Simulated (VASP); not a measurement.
The system is NaGeO3.

```
CELL_PARAMETERS angstrom
3.76476 0.00000 0.00000
0.00000 3.76476 0.00000
0.00000 0.00000 3.76476
ATOMIC_POSITIONS crystal
Ge 0.50000 0.50000 0.50000
Na 0.00000 0.00000 0.00000
O 0.00000 0.50000 0.50000
O 0.50000 0.00000 0.50000
O 0.50000 0.50000 0.00000
```

The cell comes from a database or a generator and needn't be the stable form of this composition.

| Item | Value |
| --- | --- |
| Program | VASP 6.6.1 |
| Task | relaxation of cell and atoms |
| Functional | r2SCAN |
| Potentials or basis | VASP PAW PBE potentials, release 64 (Ge_d, Na_pv, O) |
| Cutoff | 600 eV |
| k mesh | 7 × 7 × 7 |
| Occupations | gaussian, width 0.05 eV |
| Spin | no spin polarisation |

At the start: pressure -6.7 GPa; volume 10.67 Å³/atom.

Task: Where does the relaxation end?

Result: Over 3 steps the energy falls by 9.1 meV/atom and the volume is 10.25 Å³/atom (-4.0 %); space group Pm-3m (No. 221, to 0.05 Å).

Step by step:
| step | energy change (eV) | largest force (eV/Å) | pressure (GPa) | volume (Å³) |
| --- | --- | --- | --- | --- |
| 1 | 0.0000 | 0.0000 | -6.65 | 53.36 |
| 2 | -0.0281 | 0.0000 | 4.65 | 50.01 |
| 3 | -0.0456 | 0.0000 | 0.00 | 51.25 |

Final structure:
```
CELL_PARAMETERS angstrom
3.71438 0.00000 0.00000
0.00000 3.71438 0.00000
0.00000 0.00000 3.71438
ATOMIC_POSITIONS crystal
Ge 0.50000 0.50000 0.50000
Na 0.00000 0.00000 0.00000
O 0.00000 0.50000 0.50000
O 0.50000 0.00000 0.50000
O 0.50000 0.50000 0.00000
```

Caveat: the PAW data sets were made with another functional, which shifts forces and pressure a little; an odd number of electrons without spin polarisation forces a metal; a magnetic or distorted state may lie lower.

Run time: the r2SCAN cell relaxation behind this (5 atoms in its input) needed 2.4 min of wall time on one MPI rank of Intel Xeon 6975P-C (Granite Rapids). Command: `mpirun -np 1 vasp_std > vasp.out`. The host was shared, so the time is rough.
